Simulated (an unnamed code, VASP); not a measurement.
# Cross-check of CePd3 between VASP and the unnamed code, part 2 of 2

One calculation is typed for both programs; each brings its own data sets and cutoff. How far apart do they land? The cell is taken from a series of VASP runs on this material, whose earlier steps may have relaxed, scaled or displaced it; both programs get it as it stands.

VASP 6.6.1 and the unnamed code.

So far: The structure; VASP: relaxation of cell and atoms, LDA.

In doubt: a part-filled 4f shell, where there is one, can sit in one of many states, so energies may not be the lowest and differences between runs may mislead; derivatives with an open 4f shell can jump between states, which bears on forces and vibrations.

## (3) the unnamed code: relaxation of cell and atoms, LDA

Level of this step: the unnamed code beside VASP: Kohn-Sham DFT, plane waves, LDA (unnamed code).

The unnamed code runs on its default PAW (the set named soft_2) files.

The same cell, functional (in two slightly different forms), mesh and smearing now go to the unnamed code, which takes its cutoff from its data sets.

Contents of input.yaml:

```yaml
crystal:
  lattice:
    - [4.0547565234, 0.0, 0.0]
    - [0.0, 4.0547565234, 0.0]
    - [0.0, 0.0, 4.0547565234]
  atoms:
    - { symbol: Ce, position: [0.0, 0.0, 0.0], spin: 1.0 }
    - { symbol: Pd, position: [0.5, 0.5, 0.0] }
    - { symbol: Pd, position: [0.0, 0.5, 0.5] }
    - { symbol: Pd, position: [0.5, 0.0, 0.5] }
hamiltonian:
  xc: lda
  pseudopotentials: { kind: paw }
magnetization:
  spin_polarized: true
kpoints:
  mp_grid: { grid: [8, 8, 8] }
scf:
  occupations: { method: methfessel_paxton, width: 0.15 }
relax:
  f_tol: 0.01
  max_steps: 60
  cell: { stress_tol: 0.05 }
output:
  forces: true
  stress: true
```

On the command line:

```
$ dft run input.yaml --threads 4 --pin off --max-ram 9216MiB --backend cpu --events-out ev --progress --plain --runs-dir out
```

Numbers of over 12 decimals in the logs are rounded to 6 here.

The program printed:

```text
band count auto-derived: 43 (N_el = 66.0; filled up to band 33; 41 by the electrons, moments and atoms)
Engine: dft, aarch64-unknown-linux-gnu
Pseudopotentials: kind: paw
Pseudopotential: Ce, paw, valence charge 12, recommended cutoff 420 eV (normal), Ce.paw
Pseudopotential: Pd, paw, valence charge 18, recommended cutoff 420 eV (normal), Pd.paw
Functional definition: SPW92
  exchange = slater_x
  correlation = pw_c
Crystal: 4 atoms, lattice volume = 66.664 Å³
Basis set: ecut = 420 eV, 1309 PW (Γ)
Bands: 43, of which v1, the nominal top of the filled ones, is band 33 counted from 1 (32 counted from 0)
Symmetry: 48 space group operations
Space group: Pm-3m (ITA 221), of the structure as read, at distance tolerance 4.1e-5 Å
Magnetic group: BNS 221.92 (UNI 1594), of the structure as read, at distance tolerance 4.1e-5 Å
k-points: 35 of 512
Non-local potential: Ce, projectors of the file, l = 0: 3, l = 1: 2, l = 2: 2, l = 3: 3
Non-local potential: Pd, projectors of the file, l = 0: 2, l = 1: 2, l = 2: 2, l = 3: 1
PAW form: soft (Blöchl's): semilocal exchange-correlation on the pseudo side does not see the compensation charge
PAW frozen core: Ce, regenerated for the run's functional, and the local potential with it (the file was generated under x = pbe(κ = 0.804, μ = 0.219515), c = pbe(β = 0.066725))
PAW frozen core: Pd, regenerated for the run's functional, and the local potential with it (the file was generated under x = pbe(κ = 0.804, μ = 0.219515), c = pbe(β = 0.066725))
PAW one-centre angular grid: Ce, 590 points (default); XC on 64 Gauss nodes
PAW one-centre angular grid: Pd, 590 points (default); XC on 64 Gauss nodes
Initial density: superposition of atomic densities (chi_scale 0.1, normalization cell, long waves kept (reshape's long-wave potential 0.00 eV rms))
Starting moments: Σ|m| = 1 μB on 1 of 4 sites
Initial wavefunctions: pseudopotential atomic-orbital guess
Functional: x = slater, c = lda
SCF iter   1: F=—  HF=-26948.910390 eV  |F-HF|=—  |Δ(HF+E_count)|=         —  Δρ=1.55e-1 (↑1.54e-1 ↓1.55e-1)  dr2=7.78e1  dr2_m=4.78e-1  M=0.042 μB ∫|m|=0.151 μB  β_m=0.30  ethr=3.10e-3  ⟨swp⟩=5.1  Hψ=10101  notcnv=0
Mixer restart at iter 1: flushing history
preconditioner: auto → Kerker (q_TF=auto, 2.724 Å⁻¹)  [metal: Δε(μ)=0.031 eV  Ē_g=7.172 eV  σ=0.150 eV  W_gap=0.12  n_scr=26 (ndim 8)  ℏωp=28.8 eV  f_vac=0.001  D(μ)=1.69/eV (n_scr^D=6)]
spin=Collinear: Kerker preconditioning applied to the charge; magnetization (m = ρ↑ − ρ↓) channel mixes plain (no charge-response kernel on spin).
SCF iter   2: F=—  HF=-26937.090615 eV  |F-HF|=—  |Δ(HF+E_count)|=    1.18e1  Δρ=6.63e-2 (↑6.63e-2 ↓6.54e-2)  dr2=1.05e1  dr2_m=2.26e-1  M=0.037 μB ∫|m|=0.123 μB  β_m=0.39  ethr=3.10e-3  ⟨swp⟩=2.9  Hψ=6770  notcnv=0  defer=71
SCF iter   3: F=—  HF=-26934.788552 eV  |F-HF|=—  |Δ(HF+E_count)|=    2.30e0  Δρ=2.63e-2 (↑2.38e-2 ↓2.63e-2)  dr2=7.81e-1  dr2_m=3.55e-2  M=0.099 μB ∫|m|=0.149 μB  β_m=0.58  ethr=3.10e-3  ⟨swp⟩=3.4  Hψ=6299  notcnv=0  defer=5
SCF iter   4: F=—  HF=-26934.608910 eV  |F-HF|=—  |Δ(HF+E_count)|=   1.80e-1  Δρ=4.98e-3 (↑4.96e-3 ↓4.98e-3)  dr2=3.72e-2  dr2_m=7.03e-4  M=0.128 μB ∫|m|=0.165 μB  β_m=0.72  ethr=1.18e-3  ⟨swp⟩=2.9  Hψ=5467  notcnv=1  defer=5
SCF iter   5: F=—  HF=-26934.616797 eV  |F-HF|=—  |Δ(HF+E_count)|=   7.89e-3  Δρ=2.06e-3 (↑2.06e-3 ↓1.84e-3)  dr2=1.67e-2  dr2_m=1.77e-5  M=0.127 μB ∫|m|=0.161 μB  β_m=0.86  ethr=5.64e-5  ⟨swp⟩=2.0  Hψ=5894  notcnv=0  defer=5
SCF iter   6: F=—  HF=-26934.622728 eV  |F-HF|=—  |Δ(HF+E_count)|=   5.93e-3  Δρ=1.60e-3 (↑1.60e-3 ↓1.01e-3)  dr2=9.73e-3  dr2_m=1.78e-4  M=0.134 μB ∫|m|=0.170 μB  β_m=0.88  ethr=2.53e-5  ⟨swp⟩=2.0  Hψ=5079  notcnv=0  defer=5
SCF iter   7: F=—  HF=-26934.622253 eV  |F-HF|=—  |Δ(HF+E_count)|=   4.75e-4  Δρ=7.26e-4 (↑7.26e-4 ↓5.71e-4)  dr2=2.89e-3  dr2_m=1.98e-5  M=0.137 μB ∫|m|=0.172 μB  β_m=0.94  ethr=1.47e-5  ⟨swp⟩=1.9  Hψ=4193  notcnv=0  defer=4
SCF iter   8: F=—  HF=-26934.621536 eV  |F-HF|=—  |Δ(HF+E_count)|=   7.17e-4  Δρ=4.36e-4 (↑2.55e-4 ↓4.36e-4)  dr2=9.56e-5  dr2_m=5.43e-5  M=0.144 μB ∫|m|=0.181 μB  β_m=0.89  ethr=4.38e-6  ⟨swp⟩=2.0  Hψ=4966  notcnv=0  defer=3
SCF iter   9: F=—  HF=-26934.621642 eV  |F-HF|=—  |Δ(HF+E_count)|=   1.06e-4  Δρ=1.62e-4 (↑8.18e-5 ↓1.62e-4)  dr2=7.90e-6  dr2_m=7.92e-6  M=0.145 μB ∫|m|=0.183 μB  β_m=0.94  ethr=1.45e-7  ⟨swp⟩=2.0  Hψ=5064  notcnv=0  defer=3
SCF iter  10: F=—  HF=-26934.589591 eV  |F-HF|=—  |Δ(HF+E_count)|=         —  Δρ=3.87e-3 (↑1.92e-3 ↓3.87e-3)  dr2=2.87e-3  dr2_m=5.04e-3  M=0.209 μB ∫|m|=0.247 μB  β_m=0.94  ethr=1.20e-8  ⟨swp⟩=2.0  Hψ=5269  notcnv=0  defer=3
Mixer restart at iter 10: flushing history
iteration 10: the input's own smearing fills from here on; a Gaussian of 0.15 eV has filled iterations ahead of it
SCF iter  11: F=—  HF=-26934.593947 eV  |F-HF|=—  |Δ(HF+E_count)|=   4.36e-3  S|Δr|=    0.00e0  Δρ=5.83e-3 (↑5.83e-3 ↓1.01e-3)  dr2=3.83e-2  dr2_m=3.83e-3  M=0.249 μB ∫|m|=0.309 μB  β_m=0.77  ethr=1.20e-8  ⟨swp⟩=4.0  Hψ=8968  notcnv=0  defer=3  recentre
SCF iter  12: F=—  HF=-26934.593105 eV  |F-HF|=—  |Δ(HF+E_count)|=   8.42e-4  S|Δr|=    0.00e0  Δρ=3.69e-3 (↑1.82e-3 ↓3.69e-3)  dr2=2.64e-2  dr2_m=5.93e-4  M=0.229 μB ∫|m|=0.283 μB  β_m=0.81  ethr=1.20e-8  ⟨swp⟩=4.0  Hψ=9772  notcnv=0  defer=3
SCF iter  13: F=—  HF=-26934.590908 eV  |F-HF|=—  |Δ(HF+E_count)|=   2.20e-3  S|Δr|=    0.00e0  Δρ=1.25e-3 (↑1.25e-3 ↓1.05e-3)  dr2=3.75e-4  dr2_m=7.15e-4  M=0.235 μB ∫|m|=0.316 μB  β_m=0.70  ethr=1.20e-8  ⟨swp⟩=3.4  Hψ=8630  notcnv=0  defer=2
SCF iter  14: F=—  HF=-26934.590961 eV  |F-HF|=—  |Δ(HF+E_count)|=   5.34e-5  S|Δr|=    0.00e0  Δρ=1.17e-4 (↑8.39e-5 ↓1.17e-4)  dr2=2.23e-5  dr2_m=2.64e-6  M=0.237 μB ∫|m|=0.311 μB  β_m=0.79  ethr=1.20e-8  ⟨swp⟩=3.1  Hψ=6993  notcnv=0  defer=2
SCF iter  15: F=—  HF=-26934.590963 eV  |F-HF|=—  |Δ(HF+E_count)|=   1.37e-6  S|Δr|=    0.00e0  Δρ=1.06e-4 (↑1.06e-4 ↓7.63e-5)  dr2=1.02e-6  dr2_m=5.05e-6  M=0.238 μB ∫|m|=0.312 μB  β_m=0.89  ethr=1.20e-8  ⟨swp⟩=2.0  Hψ=4424  notcnv=0  defer=2
SCF iter  16: F=—  HF=-26934.590964 eV  |F-HF|=—  |Δ(HF+E_count)|=   8.10e-7  S|Δr|=    0.00e0  Δρ=2.55e-5 (↑2.47e-5 ↓2.55e-5)  dr2=2.86e-9  dr2_m=3.84e-7  M=0.238 μB ∫|m|=0.313 μB  β_m=0.86  ethr=1.52e-10  ⟨swp⟩=3.2  Hψ=11530  notcnv=0
SCF iter  17: F=—  HF=-26934.590964 eV  |F-HF|=—  |Δ(HF+E_count)|=   5.35e-8  S|Δr|=    0.00e0  Δρ=1.29e-5 (↑1.29e-5 ↓9.94e-6)  dr2=6.95e-9  dr2_m=7.97e-8  M=0.238 μB ∫|m|=0.313 μB  β_m=0.93  ethr=4.33e-12  ⟨swp⟩=3.0  Hψ=7056  notcnv=0
iter 18 did not close the SCF: its close was put off for a magnetic moment that had not settled (scf_convergence_deferred on its scf_iter line)
SCF iter  18: F=-26934.590964 eV  HF=-26934.590964 eV  |F-HF|=4.44e-10  |Δ(HF+E_count)|=   1.12e-8  S|Δr|=    0.00e0  Δρ=2.17e-6 (↑2.14e-6 ↓2.17e-6)  dr2=3.05e-11  dr2_m=2.83e-9  M=0.238 μB ∫|m|=0.313 μB  β_m=0.96  ethr=4.33e-12  ⟨swp⟩=3.0  Hψ=5522  notcnv=0
SCF iter  19: F=-26934.590964 eV  HF=-26934.590964 eV  |F-HF|=9.09e-11  |Δ(HF+E_count)|=  6.18e-11  S|Δr|=    0.00e0  Δρ=3.18e-7 (↑7.23e-8 ↓3.18e-7)  dr2=9.68e-11  dr2_m=1.78e-11  M=0.238 μB ∫|m|=0.313 μB  ethr=1.00e-12  ⟨swp⟩=1.5  Hψ=7343  notcnv=0
SCF 1 converged in 19 iterations: F = -26934.590964 eV  dr2 = 9.68e-11
  greatest PAW one-centre occupation: 0.998 electrons in one spin orbital (limit 2), on the Pd atom at site 3 (counted from 0), in its partial waves of l = 0
relax step   1: F+E_penalty+E_count = -26934.59096358 eV  Δ(F+E_penalty+E_count) = +0.000e0 eV  max|allowed force component| = 7.494e-28 eV/Å  Δτ_max = 0.0000 Å  P = -0.350 GPa  Ω = 66.664 Å³  (19 SCF iters, dr2 threshold 1.00e-7 eV, accepted)
[...]
relax step   2: F+E_penalty+E_count = -26934.59069138 eV  Δ(F+E_penalty+E_count) = +2.722e-4 eV  max|allowed force component| = 9.729e-30 eV/Å  Δτ_max = 0.0000 Å  P = +0.658 GPa  Ω = 66.267 Å³  energy of the carried Pulay correction = +1.033e-4 eV  (6 SCF iters, dr2 threshold 3.07e-7 eV, rejected (line search))
[...]
relax step   3: F+E_penalty+E_count = -26934.59115225 eV  Δ(F+E_penalty+E_count) = -1.887e-4 eV  max|allowed force component| = 3.902e-28 eV/Å  Δτ_max = 0.0000 Å  P = -0.002 GPa  Ω = 66.526 Å³  energy of the carried Pulay correction = +3.596e-5 eV  (10 SCF iters, accepted)
[...]
relax step   4: F+E_penalty+E_count = -26934.59112380 eV  Δ(F+E_penalty+E_count) = +2.846e-5 eV  max|allowed force component| = 2.992e-28 eV/Å  Δτ_max = 0.0000 Å  P = -0.003 GPa  Ω = 66.526 Å³  stress off target by 2.55e-3 GPa  SCF on the basis re-selected at this cell (its energy is not comparable with the rows above)  (5 SCF iters)
basis re-selected at this cell: Δ(F+E_penalty+E_count) = +2.846e-5 eV, ΔP = -0.000 GPa vs the last step (what re-selecting the basis moved, of the pressure what is left beyond the Pulay correction that the steps carried, after the strain that the cell walked since its last selection, with what the two solves' SCF thresholds leave and, on support functions, any second-order correction that the steps lacked; it is no m [...]
SCF converged after 5 iterations
Stability not checked: this state was not tested for a lower state beside it, because cold or Methfessel-Paxton smearing, or corrected tetrahedra, fill the levels in a way that the test cannot read (fill_not_monotonic; see scf.lower_state_search)
Magnetization: 0.2368 μB (33.1184 up, 32.8816 down)
Absolute magnetization: 0.3109 μB (∫|ρ↑−ρ↓|, with the PAW one-centre terms)
Spin contamination: 0.0026 ħ² per cell (⟨S²⟩ above its minimum at these occupations)
Per-site moments (μB) at R_I (Å): [(0.259831, 1.181878), (-0.011163, 1.181878), (-0.011163, 1.181878), (-0.011163, 1.181878)]
Free energy (F): -26934.591124 eV
Harris-Foulkes:  -26934.591124 eV  (|F-HF|=3.64e-12)
Internal energy: -26934.622332 eV  (E = F + TS)
E sigma→0 (E₀):  -26934.598926 eV
Entropy (-TS):   0.031208 eV (7.802 meV/atom)
Fermi energy:    20.161347 eV
--- Per-component energies (eV) ---
  E_band       = -383.270202
  E_kinetic    = 1927.897252
  E_local      = -6134.979847  (includes V_loc(G=0)·N_el)
  E_nonlocal   = 623.227423
  E_hartree    = 2527.840237
  E_xc         = -731.740608
  E_vxc        = -890.481519  (∫ρ·V_xc dr)
  E_paw        = -16169.359802  (= ΣΔE_a)
  E_vpaw       = -964.614528  (= ΣTr[D̂ρ^β])
  E_aug_tail   = 0.000529  (compensation charges beyond the density's cutoff)
  E_ewald      = -8979.985068
  E_core_change = 2.477552  (= ΣΔE_core)
  E_smearing   = 0.031208  (= −TS)
  E_closure    = 0.000000  (closes the sum)
  Σ components = -26934.591124   (vs F -26934.591124, Δ=0.00e0)
--- Forces (eV/Å), atoms counted from 1 ---
  atom   1  Ce    -0.00000000    -0.00000000    -0.00000000
  atom   2  Pd     0.00000000    -0.00000000     0.00000000
  atom   3  Pd     0.00000000     0.00000000     0.00000000
  atom   4  Pd     0.00000000    -0.00000000     0.00000000
  max |Σ_I F_I| component: 9.07e-28 eV/Å
--- Stress (GPa, compression-positive) ---
       -0.002552       0.000000       0.000000
        0.000000      -0.002552       0.000000
        0.000000       0.000000      -0.002552
  P = ⅓ Tr σ = -0.0026 GPa (-0.026 kbar)
--- Relaxed structure (3 steps of the walk, 2 accepted, 1 SCFs on fresh bases) ---
  F+E_penalty+E_count = -26934.59112380 eV   max|allowed force component| = 2.992e-28 eV/Å   (the final SCF, on the basis selected at the relaxed cell)
  cell:  # Å, volume = 66.5260 Å³
    - [4.051947, 0.0, 0.0]
    - [0.0, 4.051947, 0.0]
    - [0.0, 0.0, 4.051947]
  atoms:
    - { symbol: Ce, position: [0, 0, 0] }
    - { symbol: Pd, position: [0.500000, 0.500000, 0] }
    - { symbol: Pd, position: [0, 0.500000, 0.500000] }
    - { symbol: Pd, position: [0.500000, 0, 0.500000] }
```

Elapsed: 15 s, on 4 threads of Arm Neoverse V1, shared host; peak memory 0.49 GiB; 57 s of CPU time.

## (4) Side by side

Known differences besides the potentials themselves: the two LDA forms differ slightly; both relaxations stop at a tolerance, which leaves soft axes loose, and VASP keeps its plane-wave basis; the data sets hold 66 valence electrons in the unnamed code (default PAW (the set named soft_2) files) and 42 in VASP; the cutoff is 420 eV in the unnamed code and 450 eV in VASP; VASP's log shows a relativistic correction to its local exchange, the unnamed code's none; the unnamed code adds a Pulay correction to the stress that steers its cell, VASP none; site moments are counted in spheres of each program's own size. Total energies have different zeros and are not compared.

The two programs side by side:

| quantity | unnamed code | VASP | difference |
| --- | --- | --- | --- |
| volume (Å³) | 66.53 | 66.63 | -0.15 % |
| edge a after relaxation, in the typed setting (Å) | 4.052 | 4.054 | -0.05 % |
| total moment (μB) | -0.24 | -0.24 | +0.01 |
| moment on Ce1 (μB) | -0.26 | -0.27 | +0.01 |

VASP's last cycles still show a density residual of 5e-02, so its state may not be settled. Without spin-orbit coupling the overall direction of the spins is arbitrary; the signs of the unnamed code's moments are turned here to match VASP's. The walks stopped with 0.00 GPa left in the unnamed code and -0.02 GPa in VASP; each walk ends within a tolerance, so the volume difference is uncertain by about these residues over the bulk modulus, most in soft cells.

## (5) What came out

| Quantity | Value |
| --- | --- |
| difference in volume (relaxation of cell and atoms, LDA) | -0.15 % |

**Reading.** The difference in volume is -0.15 % (relaxation of cell and atoms, LDA), within the 1.2 % picked in this series as the mark of a large difference, as far as the stopping tolerances let one tell. How closely two codes agree says nothing of how well the functional describes the real material.

[Lines on the potential files, build, host, timing and source positions are cut from VASP's logs without a mark.]

[Logs are printed without paths, hosts, clocks, repeated set-up lines and the standing remarks that a program may print on its own settings, such as how far it seeks lower states.]

[Hosts, paths, dates, database ids (printed as entryN), source tags and the programs' standing remarks are cut or masked in the printed files.]
